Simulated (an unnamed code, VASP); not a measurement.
## SnS2 (Berndtite-2T): VASP beside the unnamed code

Aim: how closely do two programs agree when they are given the same cell, functional and k mesh?

Method: plane waves, with VASP 6.6.1 beside it; G0W0 gap at PBE, in the unnamed code.

The database entry behind the starting cell differs from later determinations by our own check (c about 0.5 % short), so it need not match the best structure at ambient conditions.

**1. The structure**

It takes space group P-3m1 (No. 164, trigonal). Conventional cell: a = 3.675 Å, b = 3.675 Å, c = 5.868 Å, α = 90.00°, β = 90.00°, γ = 120.00°. Nearest to Sn lie 6 S at 2.59 Å. Nearest to S lie 3 Sn at 2.59 Å. Farther neighbours and most contacts between anions are not listed.

Coordinates:

```xyz
3
Lattice="3.6754 0.0000 0.0000 -1.8377 3.1830 0.0000 0.0000 0.0000 5.8680" Properties=species:S:1:pos:R:3 pbc="T T T"
Sn    0.0000    0.0000    0.0000
S     1.8377    1.0610    4.3798
S     0.0000    2.1220    1.4882
```

**2. VASP: G0W0 gap, PBE**

Quasiparticle shifts depend on high empty states and on the cores, so they are the hardest test of two PAW sets.

Lines of VASP's logs that name or quote its potential files are left out.

The run reads the wave functions of an earlier VASP run, which isn't shown here.

Input file INCAR:

```
SYSTEM = SnS2
PREC = Accurate
ENCUT = 300
ISMEAR = 0
SIGMA = 0.01
LREAL = .FALSE.
GGA = PE
NBANDS = 288
ALGO = EVGW0
NELMGW = 1
ENCUTGW = 150
NOMEGA = 48
PRECFOCK = Fast
NBANDSGW = 24
LWAVE = .FALSE.
LCHARG = .FALSE.
```

Input file POSCAR:

```
SnS2
1.0
    3.6753900000      0.0000000000      0.0000000000
   -1.8376950000      3.1829811088      0.0000000000
    0.0000000000      0.0000000000      5.8680000000
Sn S
1 2
Direct
    0.0000000000      0.0000000000      0.0000000000
    0.6666666667      0.3333333333      0.7463795953
    0.3333333333      0.6666666667      0.2536204047
```

Input file KPOINTS:

```
Automatic mesh
0
Gamma
6 6 4
0 0 0
```

PAW data sets: Sn_d_GW and S_GW (PBE family, release 64).

Command:

```bash
$ mpirun -np 8 vasp_std
```

Numbers of over 12 decimals in the logs are rounded to 6 here.

Output:

```text
[banner, memory and clock lines left out]
running    8 mpi-ranks, on    1 nodes
 distrk:  each k-point on    8 cores,    1 groups
 distr:  one band on    1 cores,    8 groups

 POSCAR found type information on POSCAR SnS
 POSCAR found :  2 types and       3 ions
|                                                                             |
|           W    W    AA    RRRRR   N    N  II  N    N   GGGG   !!!           |
|           W    W   A  A   R    R  NN   N  II  NN   N  G    G  !!!           |
|           W    W  A    A  R    R  N N  N  II  N N  N  G       !!!           |
|           W WW W  AAAAAA  RRRRR   N  N N  II  N  N N  G  GGG   !            |
|           WW  WW  A    A  R   R   N   NN  II  N   NN  G    G                |
|           W    W  A    A  R    R  N    N  II  N    N   GGGG   !!!           |
|                                                                             |
|     For optimal performance we recommend to set                             |
|       NCORE = 2 up to number-of-cores-per-socket                            |
|     NCORE specifies how many cores store one orbital (NPAR=cpu/NCORE).      |
|     This setting can greatly improve the performance of VASP for DFT.       |
|     The default, NCORE=1 might be grossly inefficient on modern             |
|     multi-core architectures or massively parallel machines. Do your        |
|     Unfortunately you need to use the default for GW and RPA                |
|     calculations (for HF NCORE is supported but not extensively tested      |
|     yet).                                                                   |
|                                                                             |

|                                                                             |
|           W    W    AA    RRRRR   N    N  II  N    N   GGGG   !!!           |
|           W    W   A  A   R    R  NN   N  II  NN   N  G    G  !!!           |
|           W    W  A    A  R    R  N N  N  II  N N  N  G       !!!           |
|           W WW W  AAAAAA  RRRRR   N  N N  II  N  N N  G  GGG   !            |
|           WW  WW  A    A  R   R   N   NN  II  N   NN  G    G                |
|           W    W  A    A  R    R  N    N  II  N    N   GGGG   !!!           |
|                                                                             |
|     The default for ENCUTGWSOFT is different in this version of VASP.       |
|     please manually set ENCUTGWSOFT =150 in the INCAR file.                 |
|                                                                             |

 LDA part: xc-table for (Slater+PW92), standard interpolation
 found WAVECAR, reading the header
 POSCAR, INCAR and KPOINTS ok, starting setup
 FFT: planning ... GRIDC
 FFT: planning ... GRID_SOFT
 FFT: planning ... GRID
 reading WAVECAR
 the WAVECAR file was read successfully
 initial charge from wavefunction

 The Fermi energy was updated, please check that it is located mid-gap
 values below the HOMO (VB) or above the LUMO (CB) will cause erroneous energies
 E-fermi :   4.3851

 calculate exact exchange contribution
 the WAVEDER file was read successfully
energies w=
    0.000    0.000    0.610    0.000    1.218    0.000    1.821    0.000
    2.417    0.000    3.005    0.000    3.583    0.000    4.150    0.000
    4.707    0.000    5.254    0.000    5.791    0.000    6.319    0.000
    6.839    0.000    7.354    0.000    7.864    0.000    8.371    0.000
    8.877    0.000    9.384    0.000    9.895    0.000   10.411    0.000
   10.936    0.000   11.471    0.000   12.022    0.000   12.589    0.000
   13.180    0.000   13.796    0.000   14.444    0.000   15.129    0.000
   15.860    0.000   16.644    0.000   17.493    0.000   18.419    0.000
   19.439    0.000   20.572    0.000   21.844    0.000   23.288    0.000
   24.950    0.000   26.888    0.000   29.184    0.000   31.955    0.000
   35.371    0.000   39.694    0.000   45.339    0.000   53.022    0.000
   64.072    0.000   81.283    0.000  111.690    0.000  179.555    0.000
 responsefunction array rank=     304
 LDA part: xc-table for (Slater+PW92), standard interpolation

 allocating   6 responsefunctions rank=   304
 shmem allocating  48 responsefunctions rank=   304
 response function shared by NCSHMEM nodes    1
 Doing            6  frequencies on each core in blocks of           48
NQ=   1    0.0000    0.0000    0.0000,
|.........|.........|.........|.........|.........|.........|.........|.........
 performed       1361000 updates of chi_q(r,r)
 total number of BLAS operations        897.08 Gflops
NQ=   2    0.1667    0.0000    0.0000,
|.........|.........|.........|.........|.........|.........|.........|.........
 performed       3966000 updates of chi_q(r,r)
 total number of BLAS operations       2614.00 Gflops
NQ=   3    0.3333    0.0000    0.0000,
|.........|.........|.........|.........|.........|.........|.........|.........
 performed       6571000 updates of chi_q(r,r)
 total number of BLAS operations       4248.20 Gflops
NQ=   4    0.5000   -0.0000    0.0000,
|.........|.........|.........|.........|.........|.........|.........|.........
 performed       8443000 updates of chi_q(r,r)
 total number of BLAS operations       5508.26 Gflops
NQ=   5    0.1667    0.1667    0.0000,
|.........|.........|.........|.........|.........|.........|.........|.........
 performed      11048000 updates of chi_q(r,r)
 total number of BLAS operations       7142.45 Gflops
NQ=   6    0.3333    0.1667    0.0000,
|.........|.........|.........|.........|.........|.........|.........|.........
 performed      14068000 updates of chi_q(r,r)
 total number of BLAS operations       9132.66 Gflops
NQ=   7    0.3333    0.3333    0.0000,
|.........|.........|.........|.........|.........|.........|.........|.........
 performed      15705000 updates of chi_q(r,r)
 total number of BLAS operations      10219.46 Gflops
NQ=   8    0.0000    0.0000    0.2500,
|.........|.........|.........|.........|.........|.........|.........|.........
 performed      17342000 updates of chi_q(r,r)
 total number of BLAS operations      11306.26 Gflops
NQ=   9    0.1667    0.0000    0.2500,
|.........|.........|.........|.........|.........|.........|.........|.........
 performed      19947000 updates of chi_q(r,r)
 total number of BLAS operations      13071.38 Gflops
NQ=  10    0.0000    0.1667    0.2500,
|.........|.........|.........|.........|.........|.........|.........|.........
 performed      22524000 updates of chi_q(r,r)
 total number of BLAS operations      14817.76 Gflops
NQ=  11    0.3333    0.0000    0.2500,
|.........|.........|.........|.........|.........|.........|.........|.........
 performed      25129000 updates of chi_q(r,r)
 total number of BLAS operations      16498.98 Gflops
NQ=  12    0.0000    0.3333    0.2500,
|.........|.........|.........|.........|.........|.........|.........|.........
 performed      27706000 updates of chi_q(r,r)
 total number of BLAS operations      18162.36 Gflops
NQ=  13    0.5000   -0.0000    0.2500,
|.........|.........|.........|.........|.........|.........|.........|.........
 performed      30311000 updates of chi_q(r,r)
 total number of BLAS operations      19915.36 Gflops
NQ=  14    0.1667    0.1667    0.2500,
|.........|.........|.........|.........|.........|.........|.........|.........
 performed      33331000 updates of chi_q(r,r)
 total number of BLAS operations      21891.72 Gflops
NQ=  15    0.3333    0.1667    0.2500,
|.........|.........|.........|.........|.........|.........|.........|.........
 performed      36351000 updates of chi_q(r,r)
 total number of BLAS operations      23854.28 Gflops
NQ=  16   -0.1667    0.5000    0.2500,
|.........|.........|.........|.........|.........|.........|.........|.........
 performed      39371000 updates of chi_q(r,r)
 total number of BLAS operations      25816.84 Gflops
NQ=  17    0.3333    0.3333    0.2500,
|.........|.........|.........|.........|.........|.........|.........|.........
 performed      41174000 updates of chi_q(r,r)
 total number of BLAS operations      26964.37 Gflops
NQ=  18    0.0000    0.0000    0.5000,
|.........|.........|.........|.........|.........|.........|.........|.........
 performed      42535000 updates of chi_q(r,r)
 total number of BLAS operations      27944.56 Gflops
NQ=  19    0.1667    0.0000    0.5000,
|.........|.........|.........|.........|.........|.........|.........|.........
 performed      45140000 updates of chi_q(r,r)
 total number of BLAS operations      29770.85 Gflops
NQ=  20    0.3333    0.0000    0.5000,
|.........|.........|.........|.........|.........|.........|.........|.........
 performed      47745000 updates of chi_q(r,r)
 total number of BLAS operations      31428.48 Gflops
NQ=  21    0.5000   -0.0000    0.5000,
|.........|.........|.........|.........|.........|.........|.........|.........
 performed      49617000 updates of chi_q(r,r)
 total number of BLAS operations      32671.22 Gflops
NQ=  22    0.1667    0.1667    0.5000,
|.........|.........|.........|.........|.........|.........|.........|.........
 performed      52222000 updates of chi_q(r,r)
 total number of BLAS operations      34448.49 Gflops
NQ=  23    0.3333    0.1667    0.5000,
|.........|.........|.........|.........|.........|.........|.........|.........
 performed      55242000 updates of chi_q(r,r)
 total number of BLAS operations      36369.95 Gflops
NQ=  24    0.3333    0.3333    0.5000,
|.........|.........|.........|.........|.........|.........|.........|.........
 performed      56879000 updates of chi_q(r,r)
 total number of BLAS operations      37411.94 Gflops
 resolving degeneracies of screened two electron integrals

 calculate QP shifts <psi_nk| G(iteration)W_0 |psi_nk>: iteration 1
 entering main loop
```

OUTCAR, selected parts (step 2):

```text
ion  position               nearest neighbor table
   1  0.000  0.000  0.000-   2 2.59   3 2.59   3 2.59   2 2.59   2 2.59   3 2.59
   2  0.667  0.333  0.746-   1 2.59   1 2.59   1 2.59
   3  0.333  0.667  0.254-   1 2.59   1 2.59   1 2.59

  LATTYP: Found a hexagonal cell.
 ALAT       =     3.6753900000
 C/A-ratio  =     1.5965652625

 Subroutine GETGRP returns: Found 12 space group operations
 (whereof 12 operations were pure point group operations)

The static configuration has the point symmetry D_3d.

 Found     24 irreducible k-points:

   k-points           NKPTS =     24   k-points in BZ     NKDIM =    144   number of bands    NBANDS=    288

   dimension x,y,z NGX =    24 NGY =   24 NGZ =   36
   dimension x,y,z NGXF=    48 NGYF=   48 NGZF=   72

   ENCUT  =  300.0 eV  22.05 Ry    4.70 a.u.   5.19  5.19  8.29*2*pi/ulx,y,z

   NELECT =      26.0000    total number of electrons

  energy-cutoff  :      300.00
  volume of cell :       68.65
      direct lattice vectors                 reciprocal lattice vectors
     3.675390000  0.000000000  0.000000000     0.272079970  0.157085444  0.000000000
    -1.837695000  3.182981109  0.000000000     0.000000000  0.314170888  0.000000000
     0.000000000  0.000000000  5.868000000     0.000000000  0.000000000  0.170415815

 k-points in reciprocal lattice and weights: Automatic mesh
   0.00000000  0.00000000  0.00000000       0.007
   0.16666667  0.00000000  0.00000000       0.042
   0.33333333  0.00000000  0.00000000       0.042
   0.50000000 -0.00000000  0.00000000       0.021
   0.16666667  0.16666667  0.00000000       0.042
   0.33333333  0.16666667  0.00000000       0.083
   0.33333333  0.33333333  0.00000000       0.014
   0.00000000  0.00000000  0.25000000       0.014
   0.16666667  0.00000000  0.25000000       0.042
[...]
0.33333333  0.16666667  0.50000000       0.083
   0.33333333  0.33333333  0.50000000       0.014

 E-fermi :   4.3851

 QP shifts <psi_nk| G(iteration)W_0 |psi_nk>: iteration 1
 for sc-GW calculations column KS-energies equals QP-energies in previous step
 and V_xc(KS)=  KS-energies - (<T + V_ion + V_H > + <T+V_H+V_ion>^1  + <V_x>^1)
 k-point   1 :       0.0000    0.0000    0.0000
  band No.  KS-energies  QP-energies   sigma(KS)   V_xc(KS)     V^pw_x(r,r')   Z            occupation Imag(sigma)
    ...
     10       3.0497       2.4542     -14.0585     -13.2444     -15.8094       0.7316       2.0000       0.1090
     11       3.2936       2.7491     -14.0738     -13.3233     -15.7298       0.7255       2.0000       0.1067
     12       3.2936       2.7491     -14.0738     -13.3233     -15.7298       0.7255       2.0000       0.1067
     13       3.7113       3.1004     -14.2927     -13.4542     -16.0856       0.7286       2.0000       0.1050
     14       5.4225       5.6392     -11.9300     -12.2102      -8.4984       0.7733       0.0000      -0.0331
     15       7.2879       7.4792     -10.0958     -10.3398      -5.9844       0.7843       0.0000      -0.0737
     16       9.0457       9.4077     -10.9306     -11.4017      -6.2795       0.7685       0.0000      -0.1246
     17       9.0457       9.4077     -10.9306     -11.4017      -6.2795       0.7685       0.0000      -0.1246
    ...

 k-point   2 :       0.1667    0.0000    0.0000
  band No.  KS-energies  QP-energies   sigma(KS)   V_xc(KS)     V^pw_x(r,r')   Z            occupation Imag(sigma)
    ...
     10       2.2937       1.6997     -13.4191     -12.5965     -15.3238       0.7220       2.0000       0.1392
     11       2.2992       1.6950     -13.6588     -12.8215     -15.6434       0.7216       2.0000       0.1374
     12       3.5406       2.9893     -14.2329     -13.4778     -15.8168       0.7300       2.0000       0.0990
     13       3.6688       3.0596     -14.2179     -13.3811     -16.0032       0.7280       2.0000       0.1046
     14       6.3947       6.6963     -12.6255     -13.0281      -8.9608       0.7492       0.0000      -0.0530
     15       8.0810       8.3115     -10.3630     -10.6588      -6.0772       0.7795       0.0000      -0.0863
     16       9.0546       9.3500     -10.9291     -11.3136      -6.4230       0.7681       0.0000      -0.1220
     17       9.4826       9.8694     -11.1295     -11.6362      -6.3557       0.7632       0.0000      -0.1442
    ...

 k-point   3 :       0.3333    0.0000    0.0000
  band No.  KS-energies  QP-energies   sigma(KS)   V_xc(KS)     V^pw_x(r,r')   Z            occupation Imag(sigma)
    ...
     10       1.0087       0.3358     -12.8165     -11.8740     -15.4709       0.7139       2.0000       0.2510
     11       1.5009       0.8782     -13.3547     -12.4863     -15.6200       0.7171       2.0000       0.1835
     12       3.2007       2.5832     -13.7209     -12.8661     -15.5867       0.7223       2.0000       0.1138
     13       3.4665       2.9028     -14.1747     -13.4013     -15.7898       0.7289       2.0000       0.1009
     14       5.7295       5.9775     -11.8276     -12.1542      -8.2965       0.7596       0.0000      -0.0473
     15       8.2793       8.5221     -10.4595     -10.7722      -6.1547       0.7763       0.0000      -0.0918
     16       9.7320      10.1134     -11.0219     -11.5274      -6.2603       0.7546       0.0000      -0.1551
     17       9.9602      10.1335      -9.5551      -9.7799      -5.0984       0.7708       0.0000      -0.1233
    ...

 k-point   4 :       0.5000   -0.0000    0.0000
  band No.  KS-energies  QP-energies   sigma(KS)   V_xc(KS)     V^pw_x(r,r')   Z            occupation Imag(sigma)
    ...
     10       0.9526       0.2770     -12.8296     -11.8793     -15.6198       0.7110       2.0000       0.2701
     11       1.1919       0.5607     -13.2540     -12.3747     -15.6276       0.7178       2.0000       0.2071
     12       2.6122       1.9931     -13.0517     -12.1898     -15.0060       0.7183       2.0000       0.1338
     13       3.3900       2.8190     -14.1341     -13.3500     -15.7769       0.7282       2.0000       0.1029
     14       5.3483       5.5468     -11.8817     -12.1428      -8.5824       0.7601       0.0000      -0.0398
     15       8.0840       8.3053     -10.1960     -10.4797      -5.9546       0.7800       0.0000      -0.0886
     16       9.5742       9.7079      -9.3165      -9.4885      -5.0144       0.7773       0.0000      -0.1092
     17       9.6454      10.0161     -10.8596     -11.3466      -6.1770       0.7611       0.0000      -0.1503
    ...

[... 4 further parts left out ...]
```

[end of part 1 of 2]

[Lines on the potential files, build, host, timing and source positions are cut from VASP's logs without a mark.]

[Logs are printed without paths, hosts, clocks, repeated set-up lines and the standing remarks that a program may print on its own settings, such as how far it seeks lower states.]

[Hosts, paths, dates, database ids (printed as entryN), source tags and the programs' standing remarks are cut or masked in the printed files.]
